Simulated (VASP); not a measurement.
# K2NiF4: cell size against the level of theory, part 2 of 3

Aim: relax K2NiF4 at several levels and hold each cell against experiment. The start is a cell from a database of measured crystal structures.

VASP 6.6.1, plane waves and PAW; the level of theory is named at each step.

Still holding for the runs below: The cell holds one magnetic atom, so no antiferromagnetic order fits into it.

So far. Step 2 (Relaxation with PBEsol): It ends with a largest force of 0.008 eV/Å and a pressure of -0.02 GPa. The volume lies -1.4 % from that of the database's start, which holds the thermal and zero-point expansion of its experiment. The conventional cell has a = 4.001 and c = 12.978 Å.

## Step 3: Relaxation with LDA

This step: LDA, spin-polarised from a ferromagnetic start (one magnetic atom a cell); plane waves and PAW (K_sv, Ni, F) (VASP 6.6.1).

LDA, the lowest rung, knows the local density alone.

Contents of INCAR:

```
SYSTEM = K2NiF4
PREC = Accurate
ENCUT = 560
EDIFF = 1E-06
NELM = 100
ISMEAR = -1
SIGMA = 0.05
LREAL = .FALSE.
ALGO = Normal
GGA = CA
NBANDS = 39
ISPIN = 2
MAGMOM = 0 0 1 0 0 0 0
LASPH = .TRUE.
LMAXMIX = 4
LORBIT = 11
LWAVE = .FALSE.
LCHARG = .FALSE.
KPAR = 2
IBRION = 2
NSW = 60
ISIF = 3
EDIFFG = -0.01
```

Contents of POSCAR:

```
K2NiF4
1.0
    0.0000000000     -4.0130000000      0.0000000000
   -4.0130000000      0.0000000000      0.0000000000
    2.0065000000     -2.0065000000     -6.5440000000
K Ni F
2 1 4
Direct
    0.3537700000      0.6462300000      0.2924600000
    0.6462300000      0.3537700000      0.7075400000
    0.0000000000      0.0000000000      0.0000000000
    0.5000000000      0.0000000000      0.0000000000
    0.0000000000      0.5000000000      0.0000000000
    0.1533100000      0.8466900000      0.6933800000
    0.8466900000      0.1533100000      0.3066200000
```

Contents of KPOINTS:

```
Automatic mesh
0
Gamma
6 6 6
0 0 0
```

The projector-augmented-wave data sets are K_sv, Ni and F (PBE family, release 64).

Run with:

```bash
$ mpirun -np 2 vasp_std
```

The program printed:

```text
[banner, memory and clock lines left out]
running    2 mpi-ranks, on    1 nodes
 distrk:  each k-point on    1 cores,    2 groups
 distr:  one band on    1 cores,    1 groups

 POSCAR found type information on POSCAR K NiF
 POSCAR found :  3 types and       7 ions
 [... a notice as in an earlier step ...]

 LDA part: xc-table for (Slater(with rela. corr.)+CA(PZ))
 , standard interpolation
 POSCAR, INCAR and KPOINTS ok, starting setup
 FFT: planning ... GRIDC
 FFT: planning ... GRID_SOFT
 FFT: planning ... GRID
 WAVECAR not read
 entering main loop
       N       E                     dE             d eps       ncg     rms          rms(c)
DAV:   1     0.606454312070E+03    0.60645E+03   -0.28434E+04  4680   0.155E+03
DAV:   2     0.273355112764E+02   -0.57912E+03   -0.54611E+03  5005   0.434E+02
DAV:   3    -0.352939160293E+02   -0.62629E+02   -0.61839E+02  5709   0.151E+02
DAV:   4    -0.387835449811E+02   -0.34896E+01   -0.34775E+01  7744   0.269E+01
DAV:   5    -0.388559606090E+02   -0.72416E-01   -0.72298E-01  6678   0.367E+00    0.161E+01
DAV:   6    -0.352598457429E+02    0.35961E+01   -0.25344E+01  6668   0.412E+01    0.153E+01
DAV:   7    -0.348262657639E+02    0.43358E+00   -0.29260E+00  6665   0.266E+01    0.824E+00
DAV:   8    -0.347918181530E+02    0.34448E-01   -0.43099E-01  6155   0.414E+00    0.543E+00
DAV:   9    -0.347365434284E+02    0.55275E-01   -0.11687E-01  6985   0.476E+00    0.217E+00
DAV:  10    -0.347628754557E+02   -0.26332E-01   -0.48605E-02  6650   0.141E+00    0.831E-01
DAV:  11    -0.347626853450E+02    0.19011E-03   -0.12793E-02  6450   0.181E+00    0.227E-01
DAV:  12    -0.347630380260E+02   -0.35268E-03   -0.36566E-03  6477   0.288E-01    0.136E-01
DAV:  13    -0.347629902749E+02    0.47751E-04   -0.36422E-04  7136   0.214E-01    0.413E-02
DAV:  14    -0.347630038236E+02   -0.13549E-04   -0.58837E-05  6140   0.444E-02    0.283E-02
DAV:  15    -0.347630072757E+02   -0.34521E-05   -0.10786E-05  6230   0.301E-02    0.134E-02
DAV:  16    -0.347630065437E+02    0.73199E-06   -0.11563E-06  4588   0.142E-02
   1 F= -.34763007E+02 E0= -.34759223E+02  d E =-.347630E+02  mag=     1.9609
 curvature:   0.00 expect dE= 0.000E+00 dE for cont linesearch  0.000E+00
 trial: gam= 0.00000 g(F)=  0.785E-02 g(S)=  0.230E+00 ort = 0.000E+00 (trialstep = 0.100E+01)
 search vector abs. value=  0.238E+00
 bond charge predicted
       N       E                     dE             d eps       ncg     rms          rms(c)
DAV:   1    -0.375750477545E+02   -0.28120E+01   -0.54302E+01  5009   0.547E+01    0.127E+01
DAV:   2    -0.351124210122E+02    0.24626E+01   -0.96793E+00  5287   0.202E+01    0.409E+00
DAV:   3    -0.349296037825E+02    0.18282E+00   -0.34627E-01  6220   0.510E+00    0.225E+00
DAV:   4    -0.348978838920E+02    0.31720E-01   -0.11344E-01  6766   0.155E+00    0.146E+00
DAV:   5    -0.348945416269E+02    0.33423E-02   -0.13290E-02  8454   0.620E-01    0.913E-01
DAV:   6    -0.348949936297E+02   -0.45200E-03   -0.30426E-03  8630   0.399E-01    0.240E-01
DAV:   7    -0.348951081078E+02   -0.11448E-03   -0.63549E-04  7895   0.178E-01    0.693E-02
DAV:   8    -0.348951471481E+02   -0.39040E-04   -0.70596E-05  7395   0.683E-02    0.425E-02
DAV:   9    -0.348951712244E+02   -0.24076E-04   -0.18170E-05  8121   0.221E-02    0.172E-02
DAV:  10    -0.348951737911E+02   -0.25667E-05   -0.27002E-06  6277   0.152E-02    0.428E-03
DAV:  11    -0.348951738446E+02   -0.53452E-07   -0.92075E-07  3719   0.821E-03
   2 F= -.34895174E+02 E0= -.34890775E+02  d E =-.132167E+00  mag=     1.8978
[...]
3 F= -.34895656E+02 E0= -.34891045E+02  d E =-.132650E+00  mag=     1.8891
[...]
4 F= -.34904935E+02 E0= -.34900217E+02  d E =-.927910E-02  mag=     1.8752
[...]
5 F= -.34907463E+02 E0= -.34902376E+02  d E =-.118063E-01  mag=     1.8445
[...]
6 F= -.34907492E+02 E0= -.34902422E+02  d E =-.118362E-01  mag=     1.8474
[...]
7 F= -.34908196E+02 E0= -.34903263E+02  d E =-.703666E-03  mag=     1.8580
 trial-energy change:   -0.000704  1 .order   -0.000720   -0.000875   -0.000566
 step:   3.3800(harm=  3.3800)  dis= 0.00808  next Energy=   -34.908730 (dE=-0.124E-02)
 bond charge predicted
       N       E                     dE             d eps       ncg     rms          rms(c)
DAV:   1    -0.349142038433E+02   -0.60074E-02   -0.77014E-01  4687   0.514E+00    0.546E-01
DAV:   2    -0.349107432785E+02    0.34606E-02   -0.16126E-02  5692   0.891E-01    0.311E-01
DAV:   3    -0.349088516080E+02    0.18917E-02   -0.18076E-03  6793   0.330E-01    0.149E-01
DAV:   4    -0.349086728586E+02    0.17875E-03   -0.29382E-04  6192   0.117E-01    0.487E-02
DAV:   5    -0.349086574599E+02    0.15399E-04   -0.53669E-05  6485   0.479E-02    0.214E-02
DAV:   6    -0.349086565366E+02    0.92335E-06   -0.61340E-06  6441   0.237E-02
   8 F= -.34908657E+02 E0= -.34903942E+02  d E =-.116413E-02  mag=     1.8722
 curvature:  -1.82 expect dE=-0.526E-04 dE for cont linesearch -0.256E-07
 trial: gam= 0.01099 g(F)=  0.716E-05 g(S)=  0.218E-04 ort =-0.333E-05 (trialstep = 0.163E+01)
 search vector abs. value=  0.290E-04
 reached required accuracy - stopping structural energy minimisation
```

Wall time 15 min (2 MPI ranks of AMD EPYC 7R43, shared host); peak memory 0.61 GiB; 30 min of CPU time.

From OUTCAR (step 3):

```text
The static configuration has the point symmetry D_4h.

 Found     30 irreducible k-points:

   NELECT =      56.0000    total number of electrons

 E-fermi :   1.4703

 spin component 1
 k-point     1 :       0.0000    0.0000    0.0000
  band No.  band energies     occupation
    ...
     25      -0.8706      1.00000
     26      -0.7388      1.00000
     27      -0.2255      1.00000
     28      -0.2255      1.00000
     29       0.0713      1.00000
     30       4.7079      0.00000
     31       7.5962      0.00000
     32       8.0711      0.00000
     33       8.6148      0.00000
     34       8.6578      0.00000
    ...

 k-point     2 :       0.1667    0.0000    0.0000
  band No.  band energies     occupation
    ...
     25      -0.5959      1.00000
     26      -0.5229      1.00000
     27      -0.2192      1.00000
     28      -0.1390      1.00000
     29       0.3330      1.00000
     30       5.2560      0.00000
     31       7.6942      0.00000
     32       8.1561      0.00000
     33       8.9124      0.00000
     34       9.0199      0.00000
    ...

 k-point     3 :       0.3333    0.0000    0.0000
  band No.  band energies     occupation
    ...
     25      -0.4377      1.00000
     26      -0.2069      1.00000
     27      -0.1658      1.00000
     28       0.0612      1.00000
     29       0.9325      0.99998
     30       6.5212      0.00000
     31       7.8581      0.00000
     32       8.3642      0.00000
     33       9.4106      0.00000
     34       9.7754      0.00000
    ...

 k-point     4 :       0.5000    0.0000   -0.0000
  band No.  band energies     occupation
    ...
     25      -0.4104      1.00000
     26      -0.2006      1.00000
     27      -0.0098      1.00000
     28       0.1708      1.00000
     29       1.2098      0.99457
     30       7.4952      0.00000
     31       7.6510      0.00000
     32       8.6652      0.00000
     33       9.6455      0.00000
     34       9.7861      0.00000
    ...

  Total        0.0388120      0.0388120      0.0121791      0.0000000     -0.0000000     -0.0000000
  in kB        0.6435588      0.6435588      0.2019473      0.0000000     -0.0000000     -0.0000000
  external PRESSURE =       0.4963550 kB  Pullay stress =       0.0000000 kB

  energy-cutoff  :      560.00
  volume of cell :       96.62
      direct lattice vectors                 reciprocal lattice vectors
     0.000000000 -3.902736935 -0.000000000     0.000000000 -0.256230439  0.078816956
    -3.902736935  0.000000000  0.000000000    -0.256230439  0.000000000 -0.078816956
     1.951368467 -1.951368467 -6.343812581    -0.000000000  0.000000000 -0.157633913

 POSITION                                       TOTAL-FORCE (eV/Angst)
 -----------------------------------------------------------------------------------
     -1.95137     -1.95137     -1.84184         0.000000     -0.000000      0.006965
      0.00000     -3.90274     -4.50197        -0.000000      0.000000     -0.006965
      0.00000     -0.00000     -0.00000         0.000000      0.000000      0.000000
      0.00000     -1.95137     -0.00000         0.000000      0.000000      0.000000
     -1.95137     -0.00000     -0.00000         0.000000      0.000000      0.000000
     -1.95137     -1.95137     -4.37228         0.000000     -0.000000     -0.005068
      0.00000     -3.90274     -1.97154        -0.000000      0.000000      0.005068
 -----------------------------------------------------------------------------------
    total drift:                               -0.000000      0.000000      0.000000

  FREE ENERGIE OF THE ION-ELECTRON SYSTEM (eV)
  ---------------------------------------------------
  free  energy   TOTEN  =       -34.9086565366 eV

  energy  without entropy=      -34.8992277732  energy(sigma->0) =      -34.90394215

 total charge
# of ion       s       p       d       tot
------------------------------------------
    1        1.953   5.530   0.036   7.519
    2        1.953   5.530   0.036   7.519
    3        0.332   0.461   8.262   9.056
    4        1.719   4.356   0.000   6.075
    5        1.719   4.356   0.000   6.075
    6        1.719   4.331   0.000   6.050
    7        1.719   4.331   0.000   6.050
--------------------------------------------------
tot         11.114  28.894   8.334  48.342

 magnetization (x)
# of ion       s       p       d       tot
------------------------------------------
    1        0.000   0.001   0.000   0.001
    2        0.000   0.001   0.000   0.001
    3        0.009   0.011   1.548   1.568
    4        0.007   0.068   0.000   0.075
    5        0.007   0.068   0.000   0.075
    6        0.003   0.057   0.000   0.060
    7        0.003   0.057   0.000   0.060
--------------------------------------------------
tot          0.030   0.262   1.548   1.840

[... 8 parts as in an earlier step ...]

[... 9 further parts left out ...]
```

CONTCAR:

```
K2NiF4
   1.00000000000000
     0.0000000000000000   -3.9027369348573906   -0.0000000000000000
    -3.9027369348573906    0.0000000000000000    0.0000000000000000
     1.9513684674286953   -1.9513684674286953   -6.3438125811781800
  K               Ni              F
     2     1     4
Direct
     0.3548313901933371    0.6451686098066627    0.2903372196133185
     0.6451686098066627    0.3548313901933371    0.7096627803866814
     0.0000000000000000    0.0000000000000000    0.0000000000000000
     0.5000000000000000    0.0000000000000000    0.0000000000000000
     0.0000000000000000    0.5000000000000000    0.0000000000000000
     0.1553904426487183    0.8446095573512817    0.6892191147025563
     0.8446095573512817    0.1553904426487183    0.3107808852974437
```

The PAW data sets were made with PBE, though LDA sets exist; this is a small mismatch. After so large a change of volume the plane waves of the start cell no longer fit, so the final stress carries a basis-set error. Oxides and halides of Ni are often magnetic insulators, and a metal at this level, without U or exact exchange, may be an artefact.

Step by step:

```
step  energy less that of the first step (eV)  largest force (eV/Å)  pressure (GPa)  volume (Å³)
   1                                   0.0000                0.2281           -5.07       105.39
   2                                  -0.1322                0.2963           -0.51        98.29
   3                                  -0.1326                0.3331           -0.17        97.86
   4                                  -0.1419                0.1678           -0.11        97.29
   5                                  -0.1445                0.0185           -0.02        96.73
   6                                  -0.1445                0.0271           -0.01        96.78
   7                                  -0.1452                0.0160            0.01        96.72
   8                                  -0.1456                0.0070            0.05        96.62
```

```
conventional cell, symmetrised  before   after  change
                         a (Å)   4.013   3.903  -2.7 %
                         b (Å)   4.013   3.903  -2.7 %
                         c (Å)  13.088  12.688  -3.1 %
              volume (Å³/atom)   15.06   13.80  -8.3 %
```

The atoms that moved most (Å, as changes of fractional coordinates times the final cell):

```csv
atom,dx,dy,dz,length
F7,0.000,0.000,-0.026,0.026
F6,0.000,0.000,0.026,0.026
K1,0.000,0.000,0.013,0.013
K2,0.000,0.000,-0.013,0.013
```

The relaxed structure:

```cif
data_structure
_symmetry_space_group_name_H-M 'P 1'
_symmetry_Int_Tables_number 1
_cell_length_a 3.9027
_cell_length_b 3.9027
_cell_length_c 6.9181
_cell_angle_alpha 106.384
_cell_angle_beta 73.616
_cell_angle_gamma 90.000
_cell_volume 96.62
loop_
_atom_site_label
_atom_site_type_symbol
_atom_site_fract_x
_atom_site_fract_y
_atom_site_fract_z
_atom_site_occupancy
K1 K 0.35483 0.64517 0.29034 1
K2 K 0.64517 0.35483 0.70966 1
Ni3 Ni 0.00000 0.00000 0.00000 1
F4 F 0.50000 0.00000 0.00000 1
F5 F 0.00000 0.50000 0.00000 1
F6 F 0.15539 0.84461 0.68922 1
F7 F 0.84461 0.15539 0.31078 1
```

Numbers from this step:

* free energy (TOTEN): -34.91 eV
* energy at zero smearing: -34.90 eV
* Fermi energy: 1.470 eV
* pressure: 0.04964 GPa
* moment of the cell, from the last line of the log: 1.872 μB
* metallic: yes
* SCF cycles over all ionic steps: 67

Spin moment in the PAW sphere by atom:

| atom | spin moment in the PAW sphere (μB) |
| --- | --- |
| K1 | 0.00 |
| K2 | 0.00 |
| Ni3 | 1.57 |
| F4 | 0.07 |
| F5 | 0.07 |
| F6 | 0.06 |
| F7 | 0.06 |

It ends at 13.80 Å³/atom, -8.3 % from the start, with 0.05 GPa left. The conventional cell has a = 3.903 and c = 12.688 Å.

## Step 4: Relaxation with PBE

This step: PBE, spin-polarised from a ferromagnetic start (one magnetic atom a cell); plane waves and PAW (K_sv, Ni, F) (VASP 6.6.1).

PBE, the usual starting point, adds the gradient of the density.

Changes to INCAR since step 3:

```diff
@@ -9,3 +9,3 @@
 ALGO = Normal
-GGA = CA
+GGA = PE
 NBANDS = 39
```

POSCAR is that of step 3.

KPOINTS is that of step 3.

Run with:

```bash
$ mpirun -np 2 vasp_std
```

The program printed:

```text
[banner, memory and clock lines left out]
running    2 mpi-ranks, on    1 nodes
[...]
LDA part: xc-table for (Slater+PW92), standard interpolation
 POSCAR, INCAR and KPOINTS ok, starting setup
[...]
entering main loop
       N       E                     dE             d eps       ncg     rms          rms(c)
DAV:   1     0.618541597476E+03    0.61854E+03   -0.28602E+04  4680   0.155E+03
DAV:   2     0.313102875654E+02   -0.58723E+03   -0.55416E+03  4999   0.438E+02
DAV:   3    -0.317474604172E+02   -0.63058E+02   -0.62291E+02  5701   0.152E+02
DAV:   4    -0.352897005832E+02   -0.35422E+01   -0.35311E+01  7688   0.270E+01
[...]
DAV:  14    -0.312658030720E+02   -0.54537E-04   -0.51303E-05  5721   0.420E-02    0.126E-02
DAV:  15    -0.312658106581E+02   -0.75862E-05   -0.83634E-06  5853   0.181E-02    0.523E-03
DAV:  16    -0.312658114893E+02   -0.83119E-06   -0.95946E-07  4593   0.894E-03
   1 F= -.31265811E+02 E0= -.31265801E+02  d E =-.312658E+02  mag=     2.0000
[... from here on, the cycles between the ionic steps are left out ...]
   2 F= -.31303695E+02 E0= -.31303686E+02  d E =-.378833E-01  mag=     2.0000
   3 F= -.31303940E+02 E0= -.31303931E+02  d E =-.381281E-01  mag=     2.0000
   4 F= -.31303931E+02 E0= -.31303923E+02  d E =-.381199E-01  mag=     2.0000
   5 F= -.31305315E+02 E0= -.31305306E+02  d E =-.138374E-02  mag=     2.0000
   6 F= -.31306216E+02 E0= -.31306207E+02  d E =-.228461E-02  mag=     2.0000
   7 F= -.31306434E+02 E0= -.31306425E+02  d E =-.218029E-03  mag=     2.0000
   8 F= -.31306530E+02 E0= -.31306521E+02  d E =-.314128E-03  mag=     2.0000
   9 F= -.31306599E+02 E0= -.31306590E+02  d E =-.692530E-04  mag=     2.0000
 trial-energy change:   -0.000069  1 .order   -0.000069   -0.000161    0.000024
 step:   1.4823(harm=  1.4823)  dis= 0.00212  next Energy=   -31.306600 (dE=-0.701E-04)
 reached required accuracy - stopping structural energy minimisation
```

Run time: 20 min. Hardware: 2 MPI ranks; peak memory 0.77 GiB.

OUTCAR, selected parts (step 4):

```text
  Total        0.0067850      0.0067850      0.0256872      0.0000000      0.0000000      0.0000000
  in kB        0.0985375      0.0985375      0.3730493      0.0000000      0.0000000      0.0000000
  external PRESSURE =       0.1900414 kB  Pullay stress =       0.0000000 kB

 POSITION                                       TOTAL-FORCE (eV/Angst)
 -----------------------------------------------------------------------------------
     -2.04197     -2.04197     -1.91857         0.000000     -0.000000     -0.000784
      0.00000     -4.08393     -4.69603        -0.000000      0.000000      0.000784
     -2.04197     -2.04197     -6.61461         0.000000      0.000000      0.000000
     -2.04197     -4.08393     -6.61461         0.000000     -0.000000      0.000000
      0.00000     -2.04197     -6.61461         0.000000      0.000000      0.000000
     -2.04197     -2.04197     -4.58754        -0.000000      0.000000      0.003144
      0.00000     -4.08393     -2.02707         0.000000     -0.000000     -0.003144
 -----------------------------------------------------------------------------------
    total drift:                               -0.000000     -0.000000     -0.000000

  FREE ENERGIE OF THE ION-ELECTRON SYSTEM (eV)
  ---------------------------------------------------
  free  energy   TOTEN  =       -31.3065994093 eV

  energy  without entropy=      -31.3065808403  energy(sigma->0) =      -31.30659012

 magnetization (x)
# of ion       s       p       d       tot
------------------------------------------
    1        0.000   0.000   0.000   0.000
    2        0.000   0.000   0.000   0.000
    3        0.010   0.008   1.696   1.714
    4        0.006   0.069   0.000   0.075
    5        0.006   0.069   0.000   0.075
    6        0.002   0.050   0.000   0.052
    7        0.002   0.050   0.000   0.052
--------------------------------------------------
tot          0.026   0.247   1.696   1.968

[... 2 parts as in an earlier step ...]

[... 2 further parts left out ...]
[key lines of the parts left out:]
E-fermi :   0.8174
```

The steps of the relaxation:

```
step  energy less that of the first step (eV)  largest force (eV/Å)  pressure (GPa)  volume (Å³)
   1                                   0.0000                0.2064            2.75       105.39
   2                                  -0.0379                0.0692            0.27       109.38
   3                                  -0.0381                0.0932            0.05       109.77
   4                                  -0.0381                0.0878            0.10       109.68
   5                                  -0.0395                0.0518            0.07       109.88
   6                                  -0.0404                0.0400            0.04       110.23
   7                                  -0.0406                0.0269           -0.02       110.35
   8                                  -0.0407                0.0114           -0.09       110.50
   9                                  -0.0408                0.0031            0.02       110.32
```

```
conventional cell, symmetrised  before   after  change
                         a (Å)   4.013   4.084  +1.8 %
                         b (Å)   4.013   4.084  +1.8 %
                         c (Å)  13.088  13.229  +1.1 %
              volume (Å³/atom)   15.06   15.76  +4.7 %
```

The atoms that moved most (Å, as changes of fractional coordinates times the final cell):

```csv
atom,dx,dy,dz,length
K1,0.000,0.000,0.016,0.016
K2,0.000,0.000,-0.016,0.016
```

The relaxed structure:

```xyz
7
Lattice="0.0000 -4.0839 0.0000 -4.0839 0.0000 0.0000 2.0420 -2.0420 -6.6146" Properties=species:S:1:pos:R:3 pbc="T T T"
K    -2.0420   -2.0420   -1.9186
K     0.0000   -4.0839   -4.6960
Ni    0.0000    0.0000    0.0000
F     0.0000   -2.0420    0.0000
F    -2.0420    0.0000    0.0000
F    -2.0420   -2.0420   -4.5875
F     0.0000   -4.0839   -2.0271
```

Spin moment in the PAW sphere by atom:

```csv
atom,spin moment in the PAW sphere (μB)
K1,0.00
K2,0.00
Ni3,1.71
F4,0.07
F5,0.07
F6,0.05
F7,0.05
```

It ends at 15.76 Å³/atom, +4.7 % from the start, with 0.02 GPa left. The conventional cell has a = 4.084 and c = 13.229 Å.

(Part 2 of 3 ends here.)

[Lines on the potential files, build, host, timing and source positions are cut from VASP's logs without a mark.]

[Logs are printed without paths, hosts, clocks, repeated set-up lines and the standing remarks that a program may print on its own settings, such as how far it seeks lower states.]

[Hosts, paths, dates, database ids (printed as entryN), source tags and the programs' standing remarks are cut or masked in the printed files.]

[A measured line is paired with the nearest computed mode of its activity, which favours agreement.]

[In band tables of VASP the shares of atoms and orbitals are scaled to a sum of 1 inside the atoms' spheres.]
